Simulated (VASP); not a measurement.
Here is a VASP 6.6.1 calculation.

Contents of INCAR:

```
SYSTEM = BW2
PREC = Accurate
ENCUT = 520
EDIFF = 1E-6
ISMEAR = 0
SIGMA = 0.1
LREAL = .False.
LASPH = .True.
NELM = 60
ALGO = Fast
ISIF = 2
LWAVE = .False.
LCHARG = .False.
GGA = PS
NBANDS = 40
```

The input KPOINTS:

```
regular mesh
0
Gamma
  10 10 10
  0 0 0
```

Contents of POSCAR:

```
BW2
1.0
   -2.8224910540      2.8224910540      2.4218019302
    2.8224910540     -2.8224910540      2.4218019302
    2.8224910540      2.8224910540     -2.4218019302
B W
2 4
Direct
    0.2500000000      0.2500000000      0.0000000000
    0.7500000000      0.7500000000      0.0000000000
    0.6704076822      0.1704076822      0.8408153644
    0.1704076822      0.3295923178      0.5000000000
    0.3295923178      0.8295923178      0.1591846356
    0.8295923178      0.6704076822      0.5000000000
```

Potentials or basis: VASP PAW PBE potentials, release 64 (B, W_sv).

Command:

```bash
$ cat potpaw_PBE.64/B/POTCAR potpaw_PBE.64/W_sv/POTCAR > POTCAR
$ mpirun -np 1 vasp_std > vasp.out
```

Task: What does it give for the pressure?

Result: -17.4 GPa.

Task: Estimate the band gap on the k mesh.

Result: Zero (bands 31 and 32 overlap by 0.84 eV).

Caveat: the cell stands under tension; the PAW data sets were made with another functional, which shifts forces and pressure a little; spin-orbit coupling is left out, which moves the levels of the heavy elements.

The PBEsol single point behind this (6 atoms in its input) took 9.1 min on one MPI rank of Intel Xeon 8259CL. The host was shared with other jobs.
